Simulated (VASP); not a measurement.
# Na2Au: input slips in a relaxation and what they do, part 2 of 2

Aim: see how common mistakes in a VASP relaxation show up, on Na2Au. The starting structure is a measured crystal structure from the Crystallography Open Database. The first relaxation on each setting starts from this cell expanded by 3 % in volume.

VASP 6.6.1.

Results so far: reference 24.47 Å³ an atom.

## (4) Relaxation with an ionic step far too long

Level of this step: PBEsol; plane waves and PAW (Au, Na_pv) (VASP).

A slip made on purpose: an ionic step far too long. Against step 2 the input has IBRION = 1 and POTIM = 2 (also changed: NELM and NSW).

INCAR reads:

```
SYSTEM = Na2Au
PREC = Accurate
ENCUT = 450
EDIFF = 1E-06
NELM = 60
ISMEAR = 1
SIGMA = 0.15
LREAL = .FALSE.
ALGO = Normal
GGA = PS
NBANDS = 31
LASPH = .TRUE.
LORBIT = 11
LWAVE = .FALSE.
LCHARG = .FALSE.
KPAR = 8
IBRION = 1
NSW = 30
ISIF = 3
EDIFFG = -0.006
POTIM = 2
```

POSCAR reads:

```
Na2Au
1.0
   -3.7452202099      3.7452202099      2.7883384116
    3.7452202099     -3.7452202099      2.7883384116
    3.7452202099      3.7452202099     -2.7883384116
Au Na
2 4
Direct
    0.2500000000      0.2500000000      0.0000000000
    0.7500000000      0.7500000000      0.0000000000
    0.3420000000      0.1580000000      0.5000000000
    0.8420000000      0.3420000000      0.1840000000
    0.6580000000      0.8420000000      0.5000000000
    0.1580000000      0.6580000000      0.8160000000
```

KPOINTS reads:

```
Automatic mesh
0
Gamma
8 8 8
0 0 0
```

The projector-augmented-wave data sets are Au and Na_pv (PBE family, release 64).

Command:

```bash
> mpirun -np 8 vasp_std
```

What it wrote:

```text
[... set-up lines as in an earlier step ...]
 entering main loop
       N       E                     dE             d eps       ncg     rms          rms(c)
[... 12 cycles as in an earlier step ...]
   1 F= -.14626197E+02 E0= -.14624930E+02  d E =-.146262E+02
[...]
2 F= -.14517894E+02 E0= -.14516934E+02  d E =0.108303E+00
[...]
3 F= -.14743528E+02 E0= -.14743220E+02  d E =-.225634E+00
[...]
4 F= -.14762547E+02 E0= -.14761957E+02  d E =-.190184E-01
[...]
5 F= -.14768397E+02 E0= -.14767716E+02  d E =-.584964E-02
[...]
6 F= -.14772903E+02 E0= -.14772195E+02  d E =-.450646E-02
[...]
7 F= -.14773234E+02 E0= -.14772505E+02  d E =-.330537E-03
 BRION: g(F)=  0.324E-05 g(S)=  0.139E-04 retain N=  2 mean eig= 2.04
 eig:   0.779  3.305
 reached required accuracy - stopping structural energy minimisation
```

It took 2.5 min on 8 MPI ranks of AMD EPYC 9R14 (Zen 4), shared host; peak memory 3.3 GiB; 17 min of CPU time.

From OUTCAR (step 4):

```text
  Total       -0.0124040     -0.0124040     -0.0111249      0.0000000     -0.0000000      0.0000000
  in kB       -0.1353201     -0.1353201     -0.1213660      0.0000000     -0.0000000      0.0000000
  external PRESSURE =      -0.1306687 kB  Pullay stress =       0.0000000 kB

 POSITION                                       TOTAL-FORCE (eV/Angst)
 -----------------------------------------------------------------------------------
      0.00000      0.00000      1.38917         0.000000      0.000000      0.000000
      0.00000      0.00000      4.16752        -0.000000     -0.000000      0.000000
      1.24881      2.38642      0.00000         0.001449     -0.001449     -0.000000
     -1.24881      2.38642      2.77835        -0.001449     -0.001449     -0.000000
      2.38642      1.24881      2.77835        -0.001449      0.001449      0.000000
      4.88403      1.24881      0.00000         0.001449      0.001449      0.000000
 -----------------------------------------------------------------------------------
    total drift:                               -0.000000     -0.000000      0.000000

  FREE ENERGIE OF THE ION-ELECTRON SYSTEM (eV)
  ---------------------------------------------------
  free  energy   TOTEN  =       -14.7732335077 eV

  energy  without entropy=      -14.7710470162  energy(sigma->0) =      -14.77250468

[... 2 parts as in an earlier step ...]

[... 2 further parts left out ...]
[key lines of the parts left out:]
E-fermi :   2.7763
```

With an ionic step far too long the cell ends at 24.477 Å³ an atom, +0.04 % from the reference.

## (5) Relaxation with only the volume free (ISIF = 7)

A slip made on purpose: only the volume free (ISIF = 7). Against step 2 the input has ISIF = 7 (also changed: NELM).

INCAR: that of step 4 with these lines changed.

```diff
@@ -16,6 +16,5 @@
 KPAR = 8
-IBRION = 1
-NSW = 30
-ISIF = 3
+IBRION = 2
+NSW = 50
+ISIF = 7
 EDIFFG = -0.006
-POTIM = 2
```

POSCAR is that of step 4.

KPOINTS is that of step 4.

Command:

```bash
> mpirun -np 8 vasp_std
```

What it wrote:

```text
[... set-up lines as in an earlier step ...]
 entering main loop
       N       E                     dE             d eps       ncg     rms          rms(c)
[... 12 cycles as in an earlier step ...]
   1 F= -.14626197E+02 E0= -.14624930E+02  d E =-.146262E+02
[... from here on, the cycles between the ionic steps are left out ...]
   2 F= -.14683535E+02 E0= -.14682206E+02  d E =-.573379E-01
   5 F= -.14693575E+02 E0= -.14692236E+02  d E =-.673782E-01
   9 F= -.14693582E+02 E0= -.14692242E+02  d E =-.425391E-06
  13 F= -.14693593E+02 E0= -.14692254E+02  d E =-.123832E-04
  17 F= -.14693602E+02 E0= -.14692263E+02  d E =-.205270E-04
  21 F= -.14693602E+02 E0= -.14692262E+02  d E =-.206396E-04
  25 F= -.14693602E+02 E0= -.14692263E+02  d E =-.199670E-07
  29 F= -.14693602E+02 E0= -.14692262E+02  d E =0.147411E-07
  33 F= -.14693602E+02 E0= -.14692262E+02  d E =-.791260E-10
  37 F= -.14693602E+02 E0= -.14692262E+02  d E =0.144610E-08
  41 F= -.14693601E+02 E0= -.14692262E+02  d E =0.253502E-06
  45 F= -.14693602E+02 E0= -.14692262E+02  d E =0.422224E-07
  49 F= -.14693602E+02 E0= -.14692262E+02  d E =0.100717E-07
  50 F= -.14693602E+02 E0= -.14692263E+02  d E =-.306145E-07
[...]
opt :   1.0705  next Energy=   -14.693602 (dE=-0.208E-06)
```

It took 6.7 min on 8 MPI ranks; peak memory 3.3 GiB.

Parts of OUTCAR (step 5):

```text
  Total       -0.3101212     -0.3101212      0.6071280      0.0000000     -0.0000000      0.0000000
  in kB       -3.4091945     -3.4091945      6.6742201      0.0000000     -0.0000000      0.0000000
  external PRESSURE =      -0.0480563 kB  Pullay stress =       0.0000000 kB

 POSITION                                       TOTAL-FORCE (eV/Angst)
 -----------------------------------------------------------------------------------
      0.00000      0.00000      1.36163        -0.000000     -0.000000     -0.000000
      0.00000      0.00000      4.08489        -0.000000     -0.000000     -0.000000
      1.15587      2.50194      0.00000         0.187999     -0.187999     -0.000000
     -1.15587      2.50194      2.72326        -0.187999     -0.187999      0.000000
      2.50194      1.15587      2.72326        -0.187999      0.187999     -0.000000
      4.81367      1.15587      0.00000         0.187999      0.187999     -0.000000
 -----------------------------------------------------------------------------------
    total drift:                               -0.000000     -0.000000      0.000000

  FREE ENERGIE OF THE ION-ELECTRON SYSTEM (eV)
  ---------------------------------------------------
  free  energy   TOTEN  =       -14.6936017614 eV

  energy  without entropy=      -14.6895844021  energy(sigma->0) =      -14.69226264

[... 1 part as in an earlier step ...]

[... 2 further parts left out ...]
[key lines of the parts left out:]
E-fermi :   2.8057
```

Logs of long relaxations may skip ionic steps without a mark.

With only the volume free, forces and the rest of the stress can never meet EDIFFG, so the run used up its 50 ionic steps.

## (6) Relaxation with a leftover external pressure of 100 kbar

A slip made on purpose: a leftover external pressure of 100 kbar. Against step 2 the input has PSTRESS = 100 (also changed: NELM).

INCAR: that of step 5 with these lines changed.

```diff
@@ -18,3 +18,4 @@
 NSW = 50
-ISIF = 7
+ISIF = 3
 EDIFFG = -0.006
+PSTRESS = 100
```

POSCAR is that of step 5.

KPOINTS is that of step 5.

Command:

```bash
> mpirun -np 8 vasp_std
```

What it wrote:

```text
[... set-up lines as in an earlier step ...]
 entering main loop
       N       E                     dE             d eps       ncg     rms          rms(c)
[... 12 cycles as in an earlier step ...]
   1 F= -.48617061E+01 E0= -.48604391E+01  d E =-.486171E+01
[... from here on, the cycles between the ionic steps are left out ...]
   2 F= -.65243595E+01 E0= -.65235726E+01  d E =-.166265E+01
   3 F= -.65473371E+01 E0= -.65464680E+01  d E =-.168563E+01
   4 F= -.66849437E+01 E0= -.66841414E+01  d E =-.137607E+00
   5 F= -.67260330E+01 E0= -.67267792E+01  d E =-.178696E+00
   6 F= -.67261992E+01 E0= -.67269468E+01  d E =-.178862E+00
   7 F= -.67267318E+01 E0= -.67274677E+01  d E =-.532594E-03
   8 F= -.67269283E+01 E0= -.67276681E+01  d E =-.729092E-03
   9 F= -.67270833E+01 E0= -.67278256E+01  d E =-.154977E-03
  10 F= -.67273758E+01 E0= -.67281257E+01  d E =-.447493E-03
  11 F= -.67271655E+01 E0= -.67279281E+01  d E =-.237213E-03
  12 F= -.67274255E+01 E0= -.67281797E+01  d E =-.497199E-03
[...]
reached required accuracy - stopping structural energy minimisation
```

Wall time 3.7 min (8 MPI ranks); peak memory 3.4 GiB.

Parts of OUTCAR (step 6):

```text
  Total        7.2827987      7.2827987      7.2336219      0.0000000     -0.0000000      0.0000000
  in kB      100.3539675    100.3539675     99.6763318      0.0000000     -0.0000000      0.0000000
  external PRESSURE =       0.1280889 kB  Pullay stress =     100.0000000 kB

 POSITION                                       TOTAL-FORCE (eV/Angst)
 -----------------------------------------------------------------------------------
      0.00000      0.00000      1.34242         0.000000     -0.000000      0.000000
      0.00000      0.00000      4.02726         0.000000     -0.000000      0.000000
      1.04415      2.24624     -0.00000        -0.001352      0.001352      0.000000
     -1.04415      2.24624      2.68484         0.001352      0.001352      0.000000
      2.24624      1.04415      2.68484         0.001352     -0.001352      0.000000
      4.33455      1.04415     -0.00000        -0.001352     -0.001352     -0.000000
 -----------------------------------------------------------------------------------
    total drift:                                0.000000      0.000000      0.000000

  FREE ENERGIE OF THE ION-ELECTRON SYSTEM (eV)
  ---------------------------------------------------
  free  energy   TOTEN  =       -13.9845363976 eV

  energy  without entropy=      -13.9867991368  energy(sigma->0) =      -13.98529064

[... 2 parts as in an earlier step ...]

[... 2 further parts left out ...]
[key lines of the parts left out:]
E-fermi :   4.3645
```

With a leftover external pressure of 100 kbar the cell ends at 19.379 Å³ an atom, -20.80 % from the reference.

## (7) The runs compared

| run | ended | volume (Å³/atom) | change (%) | pressure left (GPa) | core minutes |
| --- | --- | --- | --- | --- | --- |
| reference | converged | 24.468 | - | 0.01 | 36.5 |
| too few ionic steps | not converged | - | - | - | 7.6 |
| an ionic step far too long | converged | 24.477 | 0.04 | -0.01 | 19.6 |
| only the volume free (ISIF = 7) | not converged | - | - | - | 53.6 |
| a leftover external pressure of 100 kbar | converged | 19.379 | -20.8 | 10.01 | 29.7 |

Core minutes are wall time times ranks, summed over the relaxations behind a row (those for a bulk modulus apart), on shared hosts.

## (8) What came out

| Item | Value |
| --- | --- |
| volume of the reference | 24.47 Å³/atom |
| volume against the reference, an ionic step far too long | +0.04 % |
| volume against the reference, a leftover external pressure of 100 kbar | -20.80 % |
| run with too few ionic steps | not converged |
| run with only the volume free (ISIF = 7) | not converged |

The runs with too few ionic steps and only the volume free (ISIF = 7) didn't converge. Finished, but with signs in the output that stand out against the reference: a leftover external pressure of 100 kbar, with the volume changed by -20.8 % (signs: the Pulay stress that OUTCAR prints, which here is the typed pressure). Little came of an ionic step far too long in this material. The reference was restarted once and the runs with a slip weren't, so their cells may not have settled fully. Further runs on this material are not shown.

[Lines on the potential files, build, host, timing and source positions are cut from VASP's logs without a mark.]

[Logs are printed without paths, hosts, clocks, repeated set-up lines and the standing remarks that a program may print on its own settings, such as how far it seeks lower states.]

[Hosts, paths, dates, database ids (printed as entryN), source tags and the programs' standing remarks are cut or masked in the printed files.]
